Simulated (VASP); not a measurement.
# FeCO3 (R-3c) in VASP: single point with PBEsol

Aim: the single point of FeCO3 with PBEsol.

Everything below comes from runs of VASP 6.6.1. Logs are shortened: lines on timing, memory, paths and dates and some standing lists are left out, and cuts for length are marked.

**1. The cell of the first run**

It takes space group R-3c (No. 167, trigonal). Conventional cell: a = 4.625 Å, b = 4.625 Å, c = 15.165 Å, α = 90.00°, β = 90.00°, γ = 120.00°. Within 2.8 Å of Fe (site symmetry -3) lie 6 O at 2.11 Å. O (site symmetry 2) has 1 C at 1.27 Å within 1.7 Å. Within 1.7 Å of C (site symmetry 32) lie 3 O at 1.27 Å.

**2. Single point, PBEsol, collinear spin, ferromagnetic start**

Input file INCAR:

```
SYSTEM = FeCO3
PREC = Accurate
ENCUT = 520
EDIFF = 1E-6
ISMEAR = -1
SIGMA = 0.05
LREAL = .False.
LASPH = .True.
NELM = 150
ALGO = Normal
ISIF = 2
LWAVE = .False.
LCHARG = .True.
ISPIN = 2
MAGMOM = 3 3 0 0 0 0 0 0 0 0
LORBIT = 11
LMAXMIX = 4
GGA = PS
LELF = .True.
LVHAR = .True.
NBANDS = 45
```

Input file KPOINTS:

```
Automatic mesh
0
Gamma
  7 7 7
  0 0 0
```

Input file POSCAR:

```
FeCO3
1.0
    2.3126657106      1.3352181706      5.0550770958
   -2.3126657106      1.3352181706      5.0550770958
    0.0000000000     -2.6704363411      5.0550770958
Fe O C
2 6 2
Direct
    0.5000000000      0.5000000000      0.5000000000
    0.0000000000      0.0000000000      0.0000000000
    0.0243000000      0.7500000000      0.4757000000
    0.7500000000      0.4757000000      0.0243000000
    0.4757000000      0.0243000000      0.7500000000
    0.9757000000      0.2500000000      0.5243000000
    0.2500000000      0.5243000000      0.9757000000
    0.5243000000      0.9757000000      0.2500000000
    0.7500000000      0.7500000000      0.7500000000
    0.2500000000      0.2500000000      0.2500000000
```

Potentials or basis: VASP PAW PBE potentials, release 64 (Fe, O, C).

The run is started by

```sh
$ cat potpaw_PBE.64/Fe/POTCAR potpaw_PBE.64/O/POTCAR potpaw_PBE.64/C/POTCAR > POTCAR
$ mpirun -np 1 vasp_std > vasp.out
```

OUTCAR:

```text
SYSTEM = FeCO3
   PREC = Accurate
   ENCUT = 520
   EDIFF = 1E-6
   ISMEAR = -1
   LREAL = .False.
   LASPH = .True.
   NELM = 150
   ISIF = 2
   ISPIN = 2
   LORBIT = 11
   GGA = PS

 ion  position               nearest neighbor table
   1  0.500  0.500  0.500-   4 2.11   7 2.11   6 2.11   3 2.11   5 2.11   8 2.11
   2  0.000  0.000  0.000-   3 2.11   6 2.11   4 2.11   7 2.11   5 2.11   8 2.11
   3  0.024  0.750  0.476-   9 1.27   2 2.11   1 2.11
   4  0.750  0.476  0.024-   9 1.27   1 2.11   2 2.11
   5  0.476  0.024  0.750-   9 1.27   2 2.11   1 2.11
   6  0.976  0.250  0.524-  10 1.27   2 2.11   1 2.11
   7  0.250  0.524  0.976-  10 1.27   1 2.11   2 2.11
   8  0.524  0.976  0.250-  10 1.27   2 2.11   1 2.11
   9  0.750  0.750  0.750-   5 1.27   4 1.27   3 1.27
  10  0.250  0.250  0.250-   8 1.27   7 1.27   6 1.27

  LATTYP: Found a trigonal (rhomboedric) cell.
 ALAT       =     5.7170827086
 COS(alpha) =     0.6727295694

  Lattice vectors:

 A1 = (   2.3126657106,   1.3352181706,   5.0550770958)
 A2 = (  -2.3126657106,   1.3352181706,   5.0550770958)
 A3 = (   0.0000000000,  -2.6704363411,   5.0550770958)

Analysis of symmetry for initial positions (statically):
=====================================================================
 Subroutine PRICEL returns:
 Original cell was already a primitive cell.

 Routine SETGRP: Setting up the symmetry group for a
 trigonal (rhombohedral) supercell.

 Subroutine GETGRP returns: Found 12 space group operations
 (whereof  6 operations were pure point group operations)
 out of a pool of 12 trial point group operations.

The static configuration has the point symmetry S_6 .
 The point group associated with its full space group is D_3d.

Analysis of symmetry for dynamics (positions and initial velocities):
=====================================================================
 Subroutine PRICEL returns:
 Original cell was already a primitive cell.

 Routine SETGRP: Setting up the symmetry group for a
 trigonal (rhombohedral) supercell.

 Subroutine GETGRP returns: Found 12 space group operations
 (whereof  6 operations were pure point group operations)
 out of a pool of 12 trial point group operations.

The dynamic configuration has the point symmetry S_6 .
 The point group associated with its full space group is D_3d.

Analysis of structural, dynamic, and magnetic symmetry:
=====================================================================
 Subroutine PRICEL returns:
 Original cell was already a primitive cell.

 Routine SETGRP: Setting up the symmetry group for a
 trigonal (rhombohedral) supercell.

 Subroutine GETGRP returns: Found 12 space group operations
 (whereof  6 operations were pure point group operations)
 out of a pool of 12 trial point group operations.

The overall configuration has the point symmetry S_6 .
 The point group associated with its full space group is D_3d.

 Subroutine INISYM returns: Found 12 space group operations
 (whereof  6 operations are pure point group operations),
 and found     1 'primitive' translations

----------------------------------------------------------------------------------------

                                     Primitive cell

  volume of cell :      93.6578

  direct lattice vectors                    reciprocal lattice vectors
     2.312665711  1.335218171  5.055077096     0.216200724  0.124823546  0.065940307
    -2.312665711  1.335218171  5.055077096    -0.216200724  0.124823546  0.065940307
     0.000000000 -2.670436341  5.055077096     0.000000000 -0.249647092  0.065940307

  length of vectors
     5.717082709  5.717082709  5.717082709     0.258208820  0.258208820  0.258208820

  position of ions in fractional coordinates (direct lattice)
     0.500000000  0.500000000  0.500000000
     0.000000000  0.000000000  0.000000000
     0.024300000  0.750000000  0.475700000
     0.750000000  0.475700000  0.024300000
[... 71 lines left out ...]
  0.428571  0.285714  0.142857     12.000000
 [... further k-points ...]
   k-points           NKPTS =     44   k-points in BZ     NKDIM =     44   number of bands    NBANDS=     45
   number of dos      NEDOS =    301   number of ions     NIONS =     10
   total plane-waves  NPLWV = 110592
   dimension x,y,z NGX =    48 NGY =   48 NGZ =   48
   dimension x,y,z NGXF=    96 NGYF=   96 NGZF=   96
   ions per type =               2   6   2
   NGX,Y,Z   is equivalent  to a cutoff of  13.96, 13.96, 13.96 a.u.
   NGXF,Y,Z  is equivalent  to a cutoff of  27.92, 27.92, 27.92 a.u.
 SYSTEM =  FeCO3
   PREC   = accura    normal or accurate (medium, high low for compatibility)
   ISTART =      0    job   : 0-new  1-cont  2-samecut
   ICHARG =      2    charge: 1-file 2-atom 10-const
   ISPIN  =      2    spin polarized calculation?
   LNONCOLLINEAR =      F non collinear calculations
   LSORBIT =      F    spin-orbit coupling
   LASPH  =      T    aspherical Exc in radial PAW
   ENCUT  =  520.0 eV  38.22 Ry    6.18 a.u.  10.63 10.63 10.63*2*pi/ulx,y,z
   NELM   =    150;   NELMIN=  2; NELMDL= -5     # of ELM steps
   EDIFF  = 0.1E-05   stopping-criterion for ELM
   LREAL  =      F    real-space projection
[... 7 lines left out ...]
   TEBEG  =    0.0;   TEEND  =   0.0 temperature during run
   PSTRESS=    0.0 pullay stress
   NELECT =      60.0000    total number of electrons
   NUPDOWN=      -1.0000    fix difference up-down
   EMIN   =  10.00;   EMAX   =-10.00  energy-range for DOS
   EFERMI =   0.00;   METHOD = LEGACY
   ISMEAR =    -1;   SIGMA  =   0.05  broadening in eV -4-tet -1-fermi 0-gaus
   EFERMI_NEDOS =   21; number of points for ismear=-14 and -15
   IALGO  =     38    algorithm
   IMIX   =      4    mixing-type and parameters
     AMIX     =   0.40;   BMIX     =  1.00
     AMIX_MAG =   1.60;   BMIX_MAG =  1.00
  volume/ion in A,a.u.               =       9.37        63.20
  Fermi-wavevector in a.u.,A,eV,Ry     =   1.411271  2.666916 27.098546  1.991687
  Thomas-Fermi vector in A             =   2.533140
   LORBIT       =     11    0 simple, 1 ext, 2 COOP (PROOUT), +10 PAW based schemes
   GGA     = PS    functional components
   LHFCALC =     F    Hartree Fock is set to
   AEXX    =    0.0000 exact exchange contribution
   IVDW    =     0    specifies the selected vdW correction
   LEPSILON=     F    determine dielectric tensor
   LRPA    =     F    only Hartree local field effects (RPA)
 spin polarized calculation
  energy-cutoff  :      520.00
  volume of cell :       93.66
 maximum number of plane-waves:      2545
 NGX is ok and might be reduce to    48
   NGX = 21   NGY = 21   NGZ = 21

 number of electron      59.9999999 magnetization       7.9998671

 Free energy of the ion-electron system (eV)
  ---------------------------------------------------
  ext. energy  EPLUGINS =         0.00000000
  ---------------------------------------------------
  free energy    TOTEN  =       -80.13942606 eV

  energy without entropy =      -80.05749353  energy(sigma->0) =      -80.09845980

 E-fermi :   5.0902     XC(G=0): -11.3512

 val. band max:        5.0841942300   @ k =  -0.1429   0.2857   0.1429
 cond. band min:       5.0904893430   @ k =  -0.4286   0.2857   0.2857
 fundamental gap:      0.0062951130
 Fermi energy:         5.0902339536

 spin component 1

 k-point     1 :       0.0000    0.0000    0.0000
  band No.  band energies     occupation
      1     -20.4136      1.00000
      2     -19.9084      1.00000
      3     -16.8467      1.00000
      4     -16.8467      1.00000
      5     -16.6381      1.00000
      6     -16.6381      1.00000
[... 1069 lines left out ...]
     41      13.9064      0.00000
     42      14.2764      0.00000

 [... further k-points ...]

 spin component 2

 k-point     1 :       0.0000    0.0000    0.0000
  band No.  band energies     occupation
      1     -20.2779      1.00000
      2     -19.7764      1.00000
      3     -16.6875      1.00000
      4     -16.6875      1.00000
      5     -16.4838      1.00000
      6     -16.4838      1.00000
[... 1069 lines left out ...]
     41      14.3452      0.00000
     42      14.6757      0.00000

 [... further k-points ...]

 [bands above 42 left out]

------------------------ aborting loop because EDIFF is reached ----------------------------------------

  FORCE on cell =-STRESS in cart. coord.  units (eV):
  Direction    XX          YY          ZZ          XY          YZ          ZX
  --------------------------------------------------------------------------------------
  -------------------------------------------------------------------------------------
  Total        7.4308104      7.4308104     -1.1279916      0.0000000     -0.0000000     -0.0000000
  in kB      127.1167077    127.1167077    -19.2962236      0.0000000     -0.0000000     -0.0000000
  external PRESSURE =      78.3123973 kB  Pullay stress =       0.0000000 kB

 VOLUME and BASIS-vectors are now :
 -----------------------------------------------------------------------------
  energy-cutoff  :      520.00
  volume of cell :       93.66
      direct lattice vectors                 reciprocal lattice vectors
     2.312665711  1.335218171  5.055077096     0.216200724  0.124823546  0.065940307
    -2.312665711  1.335218171  5.055077096    -0.216200724  0.124823546  0.065940307
     0.000000000 -2.670436341  5.055077096     0.000000000 -0.249647092  0.065940307

 POSITION                                       TOTAL-FORCE (eV/Angst)
 -----------------------------------------------------------------------------------
      0.00000      0.00000      7.58262        -0.000000     -0.000000      0.000000
      0.00000      0.00000      0.00000        -0.000000     -0.000000      0.000000
     -1.67830     -0.23647      6.31885         0.920586      1.594501      0.000000
      0.63436      1.57169      6.31885         0.920586     -1.594501      0.000000
      1.04394     -1.33522      6.31885        -1.841171      0.000000     -0.000000
      1.67830      0.23647      8.84638        -0.920586     -1.594501      0.000000
     -0.63436     -1.57169      8.84638        -0.920586      1.594501      0.000000
     -1.04394      1.33522      8.84638         1.841171      0.000000     -0.000000
      0.00000      0.00000     11.37392        -0.000000      0.000000      0.000000
      0.00000      0.00000      3.79131         0.000000     -0.000000      0.000000
 -----------------------------------------------------------------------------------
    total drift:                               -0.000000      0.000000     -0.000000

  FREE ENERGIE OF THE ION-ELECTRON SYSTEM (eV)
  ---------------------------------------------------
  free  energy   TOTEN  =       -80.1394260635 eV

  energy  without entropy=      -80.0574935350  energy(sigma->0) =      -80.09845980

 total charge

# of ion       s       p       d       tot
------------------------------------------
    1        0.272   0.352   6.076   6.699
    2        0.272   0.352   6.076   6.699
    3        1.561   3.614   0.000   5.175
    4        1.561   3.614   0.000   5.175
    5        1.561   3.614   0.000   5.175
    6        1.561   3.614   0.000   5.175
    7        1.561   3.614   0.000   5.175
    8        1.561   3.614   0.000   5.175
    9        0.866   1.770   0.000   2.637
   10        0.866   1.770   0.000   2.637
--------------------------------------------------
tot         11.642  25.927  12.152  49.721

 magnetization (x)

# of ion       s       p       d       tot
------------------------------------------
    1        0.017   0.016   3.555   3.589
    2        0.017   0.016   3.555   3.589
    3        0.011   0.077   0.000   0.088
    4        0.011   0.077   0.000   0.088
    5        0.011   0.077   0.000   0.088
    6        0.011   0.077   0.000   0.088
    7        0.011   0.077   0.000   0.088
    8        0.011   0.077   0.000   0.088
    9        0.002   0.018   0.000   0.020
   10        0.002   0.018   0.000   0.020
--------------------------------------------------
tot          0.101   0.534   7.111   7.746
```

It took 19 min on 1 thread of Intel Xeon Platinum 8259CL at 2.50GHz (Skylake/Cascade Lake), shared host; peak memory 0.57 GiB.

Results:

- Free energy: -80.1394 eV
- Pressure: 7.8 GPa
- Largest force: 1.841 eV/Å
- Band gap on the k mesh: zero (filled and empty bands overlap)
- Net moment: 8.00 μB per cell
- Site moments: Fe +3.59; O +0.09; C +0.02 μB
- Valence electrons inside the program's atomic spheres: Fe 6.70; O 5.17; C 2.64

Forces in eV/Å, atoms in the order of the input:
```
Fe   0.000  0.000  0.000
Fe   0.000  0.000  0.000
O    0.921  1.595  0.000
O    0.921 -1.595  0.000
O   -1.841  0.000  0.000
O   -0.921 -1.595  0.000
O   -0.921  1.595  0.000
O    1.841  0.000  0.000
C    0.000  0.000  0.000
C    0.000  0.000  0.000
```

Stress tensor (GPa, compression positive):
```
12.71  0.00  0.00
 0.00 12.71  0.00
 0.00  0.00 -1.93
```

Caveat: the stress differs along the axes, from -2 to 13 GPa; the PAW data sets were made with another functional, which shifts forces and pressure a little; semilocal functionals often make such compounds metallic where correlation or magnetic order opens a gap, which also shifts bond lengths; the run started ferromagnetic, and an antiferromagnetic order may lie lower in energy. With open d or f shells a metallic result of PBEsol can be an artefact of self-interaction; +U or a hybrid may open a gap.
